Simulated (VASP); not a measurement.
ZrSeS, 3 atoms in the cell. Symmetry: P3m1, No. 156, trigonal system. Conventional cell: a = 3.687 Å, b = 3.687 Å, c = 5.886 Å, α = 90.00°, β = 90.00°, γ = 120.00°. Around Zr (site symmetry 3m) lie 3 S at 2.55 Å and 3 Se at 2.69 Å. Around Se (site symmetry 3m) lie 3 Zr at 2.69 Å. Around S (site symmetry 3m) lie 3 Zr at 2.55 Å. The cell comes from a database or a generator and needn't be the stable form of this composition.

| Property | Result |
| --- | --- |
| Program | VASP 6.6.1 |
| Task | single point |
| Functional | PBE |
| Dispersion | D3(BJ) |
| Potentials or basis | VASP PAW PBE potentials, release 64 (Zr_sv, Se, S) |
| Cutoff | 520 eV |
| k mesh | 9 × 9 × 6 |
| Occupations | gaussian, width 0.02 eV |
| Spin | no spin polarisation |
| Dipole correction | no |
| Further INCAR settings | ALGO = Normal; EDIFF = 1e-06; NBANDS = 19 |

Potentials or basis: VASP PAW PBE potentials, release 64 (Zr_sv, Se, S).

Command:

```sh
$ cat potpaw_PBE.64/Zr_sv/POTCAR potpaw_PBE.64/Se/POTCAR potpaw_PBE.64/S/POTCAR > POTCAR
$ mpirun -np 1 vasp_std > vasp.out
```

Hardware: 1 thread of Intel(R) Xeon(R) Platinum 8488C (Sapphire Rapids), with other jobs on the host.

Problem. Estimate the wall time of this run.

Solution. It took 48 s on 1 thread of Intel(R) Xeon(R) Platinum 8488C (Sapphire Rapids) (shared host), peak memory 0.25 GiB. Counts: scf iterations 13, k points 62.
